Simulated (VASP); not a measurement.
# HfB2 (P6/mmm) in VASP: notebook

The runs below take HfB2 through band structure, equation of state, with SCAN+D3(BJ), LDA.

Program: VASP 6.6.1. These are calculated values, not measurements. Logs are shortened: lines on timing, memory, paths and dates and some standing lists are left out, and cuts for length are marked.

### 1 The crystal as given

Symmetry: P6/mmm, No. 191, hexagonal system. Conventional cell: a = 3.140 Å, b = 3.140 Å, c = 3.480 Å, α = 90.00°, β = 90.00°, γ = 120.00°. Hf (site symmetry 6/mmm) has 12 B at 2.51 Å as nearest neighbours. Around B (site symmetry -6m2) lie 3 B at 1.81 Å.

### 2 Band structure, SCAN+D3(BJ), spin-orbit coupling, no magnetisation

Contents of INCAR:

```
SYSTEM = HfB2
PREC = Accurate
ENCUT = 520
EDIFF = 1E-6
ISMEAR = -1
SIGMA = 0.1
LREAL = .FALSE.
LASPH = .TRUE.
NELM = 80
ALGO = Normal
ISIF = 2
LWAVE = .FALSE.
LCHARG = .FALSE.
MAGMOM = 0 0 0 0 0 0 0 0 0
LORBIT = 11
LSORBIT = .TRUE.
GGA_COMPAT = .FALSE.
LMAXMIX = 4
METAGGA = SCAN
LMIXTAU = .TRUE.
IVDW = 12
NBANDS = 29
```

Contents of KPOINTS:

```
regular mesh
0
G
  7 7 6
  0 0 0
```

Contents of POSCAR:

```
HfB2
3.14
    1.000000000000      0.000000000000      0.000000000000
   -0.500000000000      0.866025403790      0.000000000000
    0.000000000000      0.000000000000      1.108280254777
Hf B
1 2
Direct
    0.0000000000      0.0000000000      0.0000000000
    0.6666666667      0.3333333333      0.5000000000
    0.3333333333      0.6666666667      0.5000000000
```

Contents of KPOINTS_OPT:

```
path GMKGALHA,LM,KH
15
line-mode
reciprocal
 0.0000000000  0.0000000000  0.0000000000  G
 0.5000000000  0.0000000000  0.0000000000  M

 0.5000000000  0.0000000000  0.0000000000  M
 0.3333333333  0.3333333333  0.0000000000  K

 0.3333333333  0.3333333333  0.0000000000  K
 0.0000000000  0.0000000000  0.0000000000  G

 0.0000000000  0.0000000000  0.0000000000  G
 0.0000000000  0.0000000000  0.5000000000  A

 0.0000000000  0.0000000000  0.5000000000  A
 0.5000000000  0.0000000000  0.5000000000  L

 0.5000000000  0.0000000000  0.5000000000  L
 0.3333333333  0.3333333333  0.5000000000  H

 0.3333333333  0.3333333333  0.5000000000  H
 0.0000000000  0.0000000000  0.5000000000  A

 0.5000000000  0.0000000000  0.5000000000  L
 0.5000000000  0.0000000000  0.0000000000  M

 0.3333333333  0.3333333333  0.0000000000  K
 0.3333333333  0.3333333333  0.5000000000  H
```

Potentials or basis: VASP PAW PBE potentials, release 64 (Hf_pv, B).

The run is started by

```sh
cat potpaw_PBE.64/Hf_pv/POTCAR potpaw_PBE.64/B/POTCAR > POTCAR
mpirun -np 1 vasp_ncl > vasp.out
```

OUTCAR:

```text
SYSTEM = HfB2
   PREC = Accurate
   ENCUT = 520
   EDIFF = 1E-6
   ISMEAR = -1
   LREAL = .FALSE.
   LASPH = .TRUE.
   NELM = 80
   ISIF = 2
   LORBIT = 11
   LSORBIT = .TRUE.
   METAGGA = SCAN
   IVDW = 12
 IVDW          = 12

 ion  position               nearest neighbor table
   1  0.000  0.000  0.000-   2 2.51   3 2.51   2 2.51   3 2.51   2 2.51   2 2.51   3 2.51   3 2.51
                             2 2.51   2 2.51   3 2.51   3 2.51
   2  0.667  0.333  0.500-   3 1.81   3 1.81   3 1.81   1 2.51   1 2.51   1 2.51   1 2.51   1 2.51
                             1 2.51
   3  0.333  0.667  0.500-   2 1.81   2 1.81   2 1.81   1 2.51   1 2.51   1 2.51   1 2.51   1 2.51
                             1 2.51

  LATTYP: Found a hexagonal cell.
 ALAT       =     3.1400000000
 C/A-ratio  =     1.1082802548

  Lattice vectors:

 A1 = (   3.1400000000,   0.0000000000,   0.0000000000)
 A2 = (  -1.5700000000,   2.7193197679,   0.0000000000)
 A3 = (   0.0000000000,   0.0000000000,   3.4800000000)

Analysis of symmetry for initial positions (statically):
=====================================================================
 Subroutine PRICEL returns:
 Original cell was already a primitive cell.

 Routine SETGRP: Setting up the symmetry group for a
 hexagonal supercell.

 Subroutine GETGRP returns: Found 24 space group operations
 (whereof 24 operations were pure point group operations)
 out of a pool of 24 trial point group operations.

The static configuration has the point symmetry D_6h.

Analysis of symmetry for dynamics (positions and initial velocities):
=====================================================================
 Subroutine PRICEL returns:
 Original cell was already a primitive cell.

 Routine SETGRP: Setting up the symmetry group for a
 hexagonal supercell.

 Subroutine GETGRP returns: Found 24 space group operations
 (whereof 24 operations were pure point group operations)
 out of a pool of 24 trial point group operations.

The dynamic configuration has the point symmetry D_6h.

Analysis of structural, dynamic, and magnetic symmetry:
=====================================================================
 Subroutine PRICEL returns:
 Original cell was already a primitive cell.

 Routine SETGRP: Setting up the symmetry group for a
 hexagonal supercell.
[... 1179 lines left out ...]
  -------------------------------------------------------------------------------------
  Total      -1.22041    -1.22041    -0.92798     0.00000     0.00000     0.00000
  in kB     -65.80337   -65.80337   -50.03580     0.00000     0.00000     0.00000
  external pressure =      -60.55 kB  Pullay stress =        0.00 kB

 VOLUME and BASIS-vectors are now :
 -----------------------------------------------------------------------------
  energy-cutoff  :      520.00
  volume of cell :       29.71
      direct lattice vectors                 reciprocal lattice vectors
     3.140000000  0.000000000  0.000000000     0.318471338  0.183869512  0.000000000
    -1.570000000  2.719319768  0.000000000     0.000000000  0.367739025  0.000000000
     0.000000000  0.000000000  3.480000000     0.000000000  0.000000000  0.287356322

 POSITION                                       TOTAL-FORCE (eV/Angst)
 -----------------------------------------------------------------------------------
      0.00000      0.00000      0.00000         0.000000      0.000000     -0.000000
      1.57000      0.90644      1.74000         0.000000     -0.000000      0.000000
     -0.00000      1.81288      1.74000        -0.000000      0.000000     -0.000000
 -----------------------------------------------------------------------------------
    total drift:                               -0.000000      0.000000     -0.000000

  FREE ENERGIE OF THE ION-ELECTRON SYSTEM (eV)
  ---------------------------------------------------
  free  energy   TOTEN  =       -81.7577084581 eV

  energy  without entropy=      -81.7469733430  energy(sigma->0) =      -81.75234090

 Spin-Orbit-Coupling matrix elements

 Ion:    1  E_soc:     -1.2958024
 l=   1
     0.0000000    -0.2075427    -0.2082947
    -0.2075427     0.0000000    -0.2075427
    -0.2082947    -0.2075427     0.0000000
 l=   2
     0.0000000    -0.0016122     0.0000000    -0.0016122    -0.0079243
    -0.0016122     0.0000000    -0.0044143    -0.0013195    -0.0016122
     0.0000000    -0.0044143     0.0000000    -0.0044143     0.0000000
    -0.0016122    -0.0013195    -0.0044143     0.0000000    -0.0016122
    -0.0079243    -0.0016122     0.0000000    -0.0016122     0.0000000
 l=   3
     0.0000000     0.0000000     0.0000000     0.0000000     0.0000000     0.0000000     0.0000000
     0.0000000     0.0000000     0.0000000     0.0000000     0.0000000     0.0000000     0.0000000
     0.0000000     0.0000000     0.0000000     0.0000000     0.0000000     0.0000000     0.0000000
     0.0000000     0.0000000     0.0000000     0.0000000     0.0000000     0.0000000     0.0000000
[... 29 lines left out ...]
 l=   2
     0.0000000     0.0000000     0.0000000     0.0000000     0.0000000
     0.0000000     0.0000000     0.0000000     0.0000000     0.0000000
     0.0000000     0.0000000     0.0000000     0.0000000     0.0000000
     0.0000000     0.0000000     0.0000000     0.0000000     0.0000000
     0.0000000     0.0000000     0.0000000     0.0000000     0.0000000
 l=   3
     0.0000000     0.0000000     0.0000000     0.0000000     0.0000000     0.0000000     0.0000000
     0.0000000     0.0000000     0.0000000     0.0000000     0.0000000     0.0000000     0.0000000
     0.0000000     0.0000000     0.0000000     0.0000000     0.0000000     0.0000000     0.0000000
     0.0000000     0.0000000     0.0000000     0.0000000     0.0000000     0.0000000     0.0000000
     0.0000000     0.0000000     0.0000000     0.0000000     0.0000000     0.0000000     0.0000000
     0.0000000     0.0000000     0.0000000     0.0000000     0.0000000     0.0000000     0.0000000
     0.0000000     0.0000000     0.0000000     0.0000000     0.0000000     0.0000000     0.0000000

 total charge

# of ion       s       p       d       tot
------------------------------------------
    1        0.271   6.648   1.852   8.770
    2        0.672   1.267   0.000   1.939
    3        0.672   1.267   0.000   1.939
--------------------------------------------------
tot          1.614   9.183   1.852  12.648

 magnetization (x)

# of ion       s       p       d       tot
------------------------------------------
    1        0.000   0.000  -0.000  -0.000
    2        0.000   0.000   0.000   0.000
    3        0.000   0.000   0.000   0.000
--------------------------------------------------
tot          0.000   0.000  -0.000   0.000

 magnetization (y)

# of ion       s       p       d       tot
------------------------------------------
    1       -0.000   0.000  -0.000  -0.000
    2        0.000   0.000   0.000   0.000
    3        0.000   0.000   0.000   0.000
--------------------------------------------------
tot         -0.000   0.000  -0.000  -0.000

 magnetization (z)

# of ion       s       p       d       tot
------------------------------------------
    1        0.000   0.000   0.000   0.000
    2        0.000   0.000   0.000   0.000
    3        0.000   0.000   0.000   0.000
--------------------------------------------------
tot          0.000   0.000   0.000   0.000
```

OSZICAR:

```text
N       E                     dE             d eps       ncg     rms          rms(c)
DAV:   1    -0.808351212530E+01   -0.80835E+01   -0.81262E+03  1856   0.110E+03
DAV:   2    -0.842224097499E+02   -0.76139E+02   -0.71430E+02  2193   0.279E+02
[... 50 lines left out ...]
DAV:   6    -0.402535795269E+04   -0.15911E-03     2381
DAV:   7    -0.402535795709E+04   -0.43970E-05     2094
DAV:   8    -0.402535795728E+04   -0.19640E-06     1767
       N       E                     dE             ncg
DAV:   1     0.152868112131E+05   -0.53973E+04      406
DAV:   2     0.147457687511E+05   -0.54104E+03      457
DAV:   3     0.147264215413E+05   -0.19347E+02      564
DAV:   4     0.147262834708E+05   -0.13807E+00      525
DAV:   5     0.147262821617E+05   -0.13091E-02      517
DAV:   6     0.147262821413E+05   -0.20388E-04      540
DAV:   7     0.147262821409E+05   -0.41295E-06      463
```

stdout:

```text
POSCAR found type information on POSCAR HfB
 POSCAR found :  2 types and       3 ions
 scaLAPACK will be used
 -----------------------------------------------------------------------------
|                                                                             |
|                                                                             |
|     You enforced a specific xc type in the INCAR file but a different       |
|     I HOPE YOU KNOW WHAT YOU ARE DOING!                                     |
|                                                                             |
 -----------------------------------------------------------------------------

 LDA part: xc-table for (None), standard interpolation
 POSCAR, INCAR and KPOINTS ok, starting setup
 FFT: planning ... GRIDC
 FFT: planning ... GRID_SOFT
 FFT: planning ... GRID
 WAVECAR not read
 entering main loop
 Start KPOINTS_OPT (optional k-point list driver)
k-point batch [1-32\135]
k-point batch [33-64\135]
k-point batch [65-96\135]
k-point batch [97-128\135]
k-point batch [129-135\135]
```

It took 8.6 min on 1 thread of Intel Xeon Platinum 8488C (Sapphire Rapids), shared host; peak memory 0.29 GiB.

What came out:

```yaml
Free_energy: -81.7577 eV
Pressure: -6.1 GPa
Valence_electrons_inside_the_program's_atomic_spheres: Hf 8.77; B 1.94
Dispersion_energy_per_atom: -0.106 eV
```

Stress tensor (GPa, compression positive):
```
-6.58  0.00  0.00
 0.00 -6.58  0.00
 0.00  0.00 -5.00
```

Caveat: the PAW data sets were made with another functional, which shifts forces and pressure a little.

(Part 1 of 2 ends here.)
